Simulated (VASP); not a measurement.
# ZnPtC6N6 (Fm-3m) in VASP: single point with r2SCAN

Aim: the single point of ZnPtC6N6 with r2SCAN.

Everything below comes from runs of VASP 6.6.1. Logs are shortened: lines on timing, memory, paths and dates and some standing lists are left out, and cuts for length are marked.

## Step 1: The crystal as given

The structure is cubic, space group Fm-3m (No. 225). Conventional cell: a = 10.511 Å, b = 10.511 Å, c = 10.511 Å, α = 90.00°, β = 90.00°, γ = 90.00°. Around Zn (site symmetry m-3m) lie 6 N at 2.14 Å. Pt (site symmetry m-3m) has 6 C at 2.03 Å as nearest neighbours. C (site symmetry 4mm) has 1 N at 1.08 Å as nearest neighbours. N (site symmetry 4mm) is surrounded by 1 C at 1.08 Å.

## Step 2: Single point, r2SCAN

Input file POSCAR:

```
ZnPtC6N6
1.0
    0.0000000000      5.2554630500      5.2554630500
    5.2554630500      0.0000000000      5.2554630500
    5.2554630500      5.2554630500      0.0000000000
Zn Pt C N
1 1 6 6
Direct
    0.5000000000      0.5000000000      0.5000000000
    0.0000000000      0.0000000000      0.0000000000
    0.1934000000      0.1934000000      0.8066000000
    0.8066000000      0.8066000000      0.1934000000
    0.8066000000      0.1934000000      0.1934000000
    0.1934000000      0.8066000000      0.8066000000
    0.1934000000      0.8066000000      0.1934000000
    0.8066000000      0.1934000000      0.8066000000
    0.2965000000      0.2965000000      0.7035000000
    0.7035000000      0.7035000000      0.2965000000
    0.7035000000      0.2965000000      0.2965000000
    0.2965000000      0.7035000000      0.7035000000
    0.2965000000      0.7035000000      0.2965000000
    0.7035000000      0.2965000000      0.7035000000
```

Input file INCAR.step1:

```
PREC = Accurate
ENCUT = 520
ISMEAR = 1
SIGMA = 0.2232
LREAL = False
LASPH = True
NELM = 100
NBANDS = 51
GGA = PE
ALGO = Normal
EDIFF = 1E-4
LWAVE = True
LCHARG = False
```

Input file INCAR.step2:

```
PREC = Accurate
ENCUT = 520
EDIFF = 1E-7
ISMEAR = 1
SIGMA = 0.2232
LREAL = False
LASPH = True
NELM = 100
ALGO = Normal
ISIF = 2
LWAVE = False
LCHARG = True
METAGGA = R2SCAN
LMIXTAU = True
LELF = True
LVHAR = True
NBANDS = 51
ISTART = 1
```

Input file KPOINTS:

```
regular mesh
0
Gamma
  4 4 4
```

Potentials or basis: VASP PAW PBE potentials, release 64 (Zn, Pt, C, N).

Launch:

```console
$ cat potpaw_PBE.64/Zn/POTCAR potpaw_PBE.64/Pt/POTCAR potpaw_PBE.64/C/POTCAR potpaw_PBE.64/N/POTCAR > POTCAR
$ cp INCAR.step1 INCAR
$ mpirun -np 1 vasp_std > vasp.out
$ cp INCAR.step2 INCAR
$ mpirun -np 1 vasp_std > vasp.out
```

OUTCAR:

```text
PREC = Accurate
   ENCUT = 520
   EDIFF = 1E-7
   ISMEAR = 1
   LREAL = False
   LASPH = True
   NELM = 100
   ISIF = 2
   METAGGA = R2SCAN
   ISTART = 1

 ion  position               nearest neighbor table
   1  0.500  0.500  0.500-   9 2.14  10 2.14  11 2.14  12 2.14  13 2.14  14 2.14
   2  0.000  0.000  0.000-   3 2.03   4 2.03   5 2.03   6 2.03   7 2.03   8 2.03
   3  0.193  0.193  0.807-   9 1.08   2 2.03
   4  0.807  0.807  0.193-  10 1.08   2 2.03
   5  0.807  0.193  0.193-  11 1.08   2 2.03
   6  0.193  0.807  0.807-  12 1.08   2 2.03
   7  0.193  0.807  0.193-  13 1.08   2 2.03
   8  0.807  0.193  0.807-  14 1.08   2 2.03
   9  0.297  0.297  0.703-   3 1.08   1 2.14
  10  0.703  0.703  0.297-   4 1.08   1 2.14
  11  0.703  0.297  0.297-   5 1.08   1 2.14
  12  0.297  0.703  0.703-   6 1.08   1 2.14
  13  0.297  0.703  0.297-   7 1.08   1 2.14
  14  0.703  0.297  0.703-   8 1.08   1 2.14

  LATTYP: Found a face centered cubic cell.
 ALAT       =    10.5109261000

  Lattice vectors:

 A1 = (   0.0000000000,   5.2554630500,   5.2554630500)
 A2 = (   5.2554630500,   0.0000000000,   5.2554630500)
 A3 = (   5.2554630500,   5.2554630500,   0.0000000000)

Analysis of symmetry for initial positions (statically):
=====================================================================
 Subroutine PRICEL returns:
 Original cell was already a primitive cell.

 Routine SETGRP: Setting up the symmetry group for a
 face centered cubic supercell.

 Subroutine GETGRP returns: Found 48 space group operations
 (whereof 48 operations were pure point group operations)
 out of a pool of 48 trial point group operations.

The static configuration has the point symmetry O_h .

Analysis of symmetry for dynamics (positions and initial velocities):
=====================================================================
 Subroutine PRICEL returns:
 Original cell was already a primitive cell.

 Routine SETGRP: Setting up the symmetry group for a
 face centered cubic supercell.

 Subroutine GETGRP returns: Found 48 space group operations
 (whereof 48 operations were pure point group operations)
 out of a pool of 48 trial point group operations.

The dynamic configuration has the point symmetry O_h .

 Subroutine INISYM returns: Found 48 space group operations
 (whereof 48 operations are pure point group operations),
 and found     1 'primitive' translations

----------------------------------------------------------------------------------------

                                     Primitive cell

  volume of cell :     290.3106

  direct lattice vectors                    reciprocal lattice vectors
     0.000000000  5.255463050  5.255463050    -0.095139095  0.095139095  0.095139095
     5.255463050  0.000000000  5.255463050     0.095139095 -0.095139095  0.095139095
     5.255463050  5.255463050  0.000000000     0.095139095  0.095139095 -0.095139095

  length of vectors
     7.432347122  7.432347122  7.432347122     0.164785747  0.164785747  0.164785747

  position of ions in fractional coordinates (direct lattice)
     0.500000000  0.500000000  0.500000000
     0.000000000  0.000000000  0.000000000
     0.193400000  0.193400000  0.806600000
     0.806600000  0.806600000  0.193400000
     0.806600000  0.193400000  0.193400000
     0.193400000  0.806600000  0.806600000
     0.193400000  0.806600000  0.193400000
     0.806600000  0.193400000  0.806600000
     0.296500000  0.296500000  0.703500000
     0.703500000  0.703500000  0.296500000
     0.703500000  0.296500000  0.296500000
     0.296500000  0.703500000  0.703500000
     0.296500000  0.703500000  0.296500000
     0.703500000  0.296500000  0.703500000

  ion indices of the primitive-cell ions
   primitive index   ion index
                 1           1
                 2           2
                 3           3
                 4           4
                 5           5
                 6           6
                 7           7
                 8           8
                 9           9
                10          10
                11          11
                12          12
                13          13
                14          14

----------------------------------------------------------------------------------------

 KPOINTS: regular mesh

Automatic generation of k-mesh.
 Grid dimensions read from file:
 generate k-points for:    4    4    4

 Generating k-lattice:

  Cartesian coordinates                     Fractional coordinates (reciprocal lattice)
    -0.023784774  0.023784774  0.023784774     0.250000000  0.000000000  0.000000000
     0.023784774 -0.023784774  0.023784774     0.000000000  0.250000000  0.000000000
     0.023784774  0.023784774 -0.023784774     0.000000000  0.000000000  0.250000000

  Length of vectors
     0.041196437  0.041196437  0.041196437

  Shift w.r.t. Gamma in fractional coordinates (k-lattice)
     0.000000000  0.000000000  0.000000000

 Subroutine IBZKPT returns following result:
 ===========================================

 Found      8 irreducible k-points:

 Following reciprocal coordinates:
            Coordinates               Weight
  0.000000  0.000000  0.000000      1.000000
  0.250000  0.000000  0.000000      8.000000
  0.500000  0.000000  0.000000      4.000000
  0.250000  0.250000  0.000000      6.000000
  0.500000  0.250000  0.000000     24.000000
 -0.250000  0.250000  0.000000     12.000000
  0.500000  0.500000  0.000000      3.000000
 -0.250000  0.500000  0.250000      6.000000
   k-points           NKPTS =      8   k-points in BZ     NKDIM =      8   number of bands    NBANDS=     51
   number of dos      NEDOS =    301   number of ions     NIONS =     14
   total plane-waves  NPLWV = 175616
   dimension x,y,z NGX =    56 NGY =   56 NGZ =   56
   dimension x,y,z NGXF=   112 NGYF=  112 NGZF=  112
   ions per type =               1   1   6   6
   NGX,Y,Z   is equivalent  to a cutoff of  12.53, 12.53, 12.53 a.u.
   NGXF,Y,Z  is equivalent  to a cutoff of  25.05, 25.05, 25.05 a.u.
 SYSTEM =  unknown system
   PREC   = accura    normal or accurate (medium, high low for compatibility)
   ISTART =      1    job   : 0-new  1-cont  2-samecut
   ICHARG =      0    charge: 1-file 2-atom 10-const
   ISPIN  =      1    spin polarized calculation?
   LNONCOLLINEAR =      F non collinear calculations
   LSORBIT =      F    spin-orbit coupling
   LASPH  =      T    aspherical Exc in radial PAW
   ENCUT  =  520.0 eV  38.22 Ry    6.18 a.u.  13.82 13.82 13.82*2*pi/ulx,y,z
   NELM   =    100;   NELMIN=  2; NELMDL=  0     # of ELM steps
   EDIFF  = 0.1E-06   stopping-criterion for ELM
   LREAL  =      F    real-space projection
   EDIFFG = 0.1E-05   stopping-criterion for IOM
   NSW    =      0    number of steps for IOM
   IBRION =     -1    ionic relax: 0-MD 1-quasi-New 2-CG
   NFREE  =      0    steps in history (QN), initial steepest desc. (CG)
   ISIF   =      2    stress and relaxation
   ISYM   =      2    0-nonsym 1-usesym 2-fastsym
   POTIM  = 0.5000    time-step for ionic-motion
   TEBEG  =    0.0;   TEEND  =   0.0 temperature during run
   PSTRESS=    0.0 pullay stress
   NELECT =      76.0000    total number of electrons
   NUPDOWN=      -1.0000    fix difference up-down
   EMIN   =  10.00;   EMAX   =-10.00  energy-range for DOS
   EFERMI =   0.00;   METHOD = LEGACY
   ISMEAR =     1;   SIGMA  =   0.22  broadening in eV -4-tet -1-fermi 0-gaus
   EFERMI_NEDOS =   21; number of points for ismear=-14 and -15
   IALGO  =     38    algorithm
   IMIX   =      4    mixing-type and parameters
     AMIX     =   0.40;   BMIX     =  1.00
     AMIX_MAG =   1.60;   BMIX_MAG =  1.00
  volume/ion in A,a.u.               =      20.74       139.94
  Fermi-wavevector in a.u.,A,eV,Ry     =   1.047269  1.979052 14.922503  1.096773
  Thomas-Fermi vector in A             =   2.182142
   LORBIT       =      0    0 simple, 1 ext, 2 COOP (PROOUT), +10 PAW based schemes
   METAGGA = R2SCAN    functional components
   LHFCALC =     F    Hartree Fock is set to
   AEXX    =    0.0000 exact exchange contribution
   IVDW    =     0    specifies the selected vdW correction
   LEPSILON=     F    determine dielectric tensor
   LRPA    =     F    only Hartree local field effects (RPA)
 non-spin polarized calculation
 Methfessel and Paxton  Order N= 1 SIGMA  =   0.22
  energy-cutoff  :      520.00
  volume of cell :      290.31
 maximum number of plane-waves:      7848
   NGX = 27   NGY = 27   NGZ = 27

 number of electron      76.0000001 magnetization

 Free energy of the ion-electron system (eV)
  ---------------------------------------------------
  ext. energy  EPLUGINS =         0.00000000
  ---------------------------------------------------
  free energy    TOTEN  =      -168.40301298 eV

  energy without entropy =     -168.43254286  energy(sigma->0) =     -168.41285627

 E-fermi :  -3.7023     XC(G=0):  -7.0495

 val. band max:       -3.8102525335   @ k =   0.5000   0.0000   0.0000
 cond. band min:       1.6101065275   @ k =   0.5000   0.5000   0.0000
 fundamental gap:      5.4203590610
 Fermi energy:        -3.7022541891

 k-point     1 :       0.0000    0.0000    0.0000
  band No.  band energies     occupation
      1     -21.1570      2.00000
      2     -20.9821      2.00000
      3     -20.9821      2.00000
      4     -20.9821      2.00000
      5     -20.9328      2.00000
      6     -20.9328      2.00000
[... 42 lines left out ...]
     49       4.7328      0.00000
     50       4.7328      0.00000

 k-point     2 :       0.2500    0.0000    0.0000
  band No.  band energies     occupation
      1     -21.1326      2.00000
      2     -21.0084      2.00000
      3     -20.9764      2.00000
      4     -20.9764      2.00000
      5     -20.9387      2.00000
      6     -20.9387      2.00000
[... 42 lines left out ...]
     49       4.6847      0.00000
     50       4.9124      0.00000

 k-point     3 :       0.5000    0.0000    0.0000
  band No.  band energies     occupation
      1     -21.0797      2.00000
      2     -21.0628      2.00000
      3     -20.9678      2.00000
      4     -20.9678      2.00000
      5     -20.9473      2.00000
      6     -20.9472      2.00000
[... 42 lines left out ...]
     49       4.8230      0.00000
     50       5.1123      0.00000

 k-point     4 :       0.2500    0.2500    0.0000
  band No.  band energies     occupation
      1     -21.1267      2.00000
      2     -20.9966      2.00000
      3     -20.9826      2.00000
      4     -20.9826      2.00000
      5     -20.9504      2.00000
      6     -20.9323      2.00000
[... 42 lines left out ...]
     49       4.7624      0.00000
     50       4.7704      0.00000

 k-point     5 :       0.5000    0.2500    0.0000
  band No.  band energies     occupation
      1     -21.0866      2.00000
      2     -21.0371      2.00000
      3     -20.9771      2.00000
      4     -20.9758      2.00000
      5     -20.9590      2.00000
      6     -20.9381      2.00000
[... 42 lines left out ...]
     49       4.8734      0.00000
     50       4.9205      0.00000

 k-point     6 :      -0.2500    0.2500    0.0000
  band No.  band energies     occupation
      1     -21.0986      2.00000
      2     -21.0327      2.00000
      3     -20.9831      2.00000
      4     -20.9679      2.00000
      5     -20.9473      2.00000
      6     -20.9432      2.00000
[... 42 lines left out ...]
     49       4.7683      0.00000
     50       4.9082      0.00000

 k-point     7 :       0.5000    0.5000    0.0000
  band No.  band energies     occupation
      1     -21.0874      2.00000
      2     -21.0045      2.00000
      3     -20.9842      2.00000
      4     -20.9832      2.00000
      5     -20.9832      2.00000
      6     -20.9320      2.00000
[... 42 lines left out ...]
     49       4.8095      0.00000
     50       5.1771      0.00000

 k-point     8 :      -0.2500    0.5000    0.2500
  band No.  band energies     occupation
      1     -21.0700      2.00000
      2     -21.0427      2.00000
      3     -20.9838      2.00000
      4     -20.9838      2.00000
      5     -20.9526      2.00000
      6     -20.9417      2.00000
[... 42 lines left out ...]
     49       4.7453      0.00000
     50       5.1745      0.00000
 [bands above 50 left out]

------------------------ aborting loop because EDIFF is reached ----------------------------------------

  FORCE on cell =-STRESS in cart. coord.  units (eV):
  Direction    XX          YY          ZZ          XY          YZ          ZX
  --------------------------------------------------------------------------------------
  -------------------------------------------------------------------------------------
  Total       22.1154377     22.1154377     22.1154377      0.0000000      0.0000000      0.0000000
  in kB      122.0515124    122.0515124    122.0515124      0.0000000      0.0000000      0.0000000
  external PRESSURE =     122.0515124 kB  Pullay stress =       0.0000000 kB

 VOLUME and BASIS-vectors are now :
 -----------------------------------------------------------------------------
  energy-cutoff  :      520.00
  volume of cell :      290.31
      direct lattice vectors                 reciprocal lattice vectors
     0.000000000  5.255463050  5.255463050    -0.095139095  0.095139095  0.095139095
     5.255463050  0.000000000  5.255463050     0.095139095 -0.095139095  0.095139095
     5.255463050  5.255463050  0.000000000     0.095139095  0.095139095 -0.095139095

 POSITION                                       TOTAL-FORCE (eV/Angst)
 -----------------------------------------------------------------------------------
      5.25546      5.25546      5.25546        -0.000000     -0.000000     -0.000000
      0.00000      0.00000      0.00000        -0.000000     -0.000000     -0.000000
      5.25546      5.25546      2.03281        -0.000000     -0.000000    -11.880199
      5.25546      5.25546      8.47811        -0.000000     -0.000000     11.880199
      2.03281      5.25546      5.25546       -11.880199     -0.000000     -0.000000
      8.47811      5.25546      5.25546        11.880199     -0.000000     -0.000000
      5.25546      2.03281      5.25546        -0.000000    -11.880199     -0.000000
      5.25546      8.47811      5.25546        -0.000000     11.880199     -0.000000
      5.25546      5.25546      3.11649        -0.000000     -0.000000     11.477156
      5.25546      5.25546      7.39444        -0.000000     -0.000000    -11.477156
      3.11649      5.25546      5.25546        11.477156     -0.000000     -0.000000
      7.39444      5.25546      5.25546       -11.477156     -0.000000     -0.000000
      5.25546      3.11649      5.25546        -0.000000     11.477156     -0.000000
      5.25546      7.39444      5.25546        -0.000000    -11.477156     -0.000000
 -----------------------------------------------------------------------------------
    total drift:                               -0.000000     -0.000000      0.000000

  FREE ENERGIE OF THE ION-ELECTRON SYSTEM (eV)
  ---------------------------------------------------
  free  energy   TOTEN  =      -168.4030129758 eV

  energy  without entropy=     -168.4325428560  energy(sigma->0) =     -168.41285627
```

Wall time 16 min (1 thread of Intel Xeon Platinum 8259CL at 2.50GHz (Skylake/Cascade Lake), shared host); peak memory 0.55 GiB.

Results:

* Free energy: -168.4030 eV
* Pressure: 12.2 GPa
* Largest force: 11.880 eV/Å
* Band gap on the k mesh: 5.42 eV, indirect (least direct gap 5.54 eV)

Forces on the atoms (eV/Å):
```
Zn    0.000   0.000   0.000
Pt    0.000   0.000   0.000
C     0.000   0.000 -11.880
C     0.000   0.000  11.880
C   -11.880   0.000   0.000
C    11.880   0.000   0.000
C     0.000 -11.880   0.000
C     0.000  11.880   0.000
N     0.000   0.000  11.477
N     0.000   0.000 -11.477
N    11.477   0.000   0.000
N   -11.477   0.000   0.000
N     0.000  11.477   0.000
N     0.000 -11.477   0.000
```

Caveat: the standard files for N, O and F lose accuracy on very short bonds; the PAW data sets were made with another functional, which shifts forces and pressure a little; spin-orbit coupling is left out, which moves the levels of the heavy elements. A k mesh can miss the band edges.
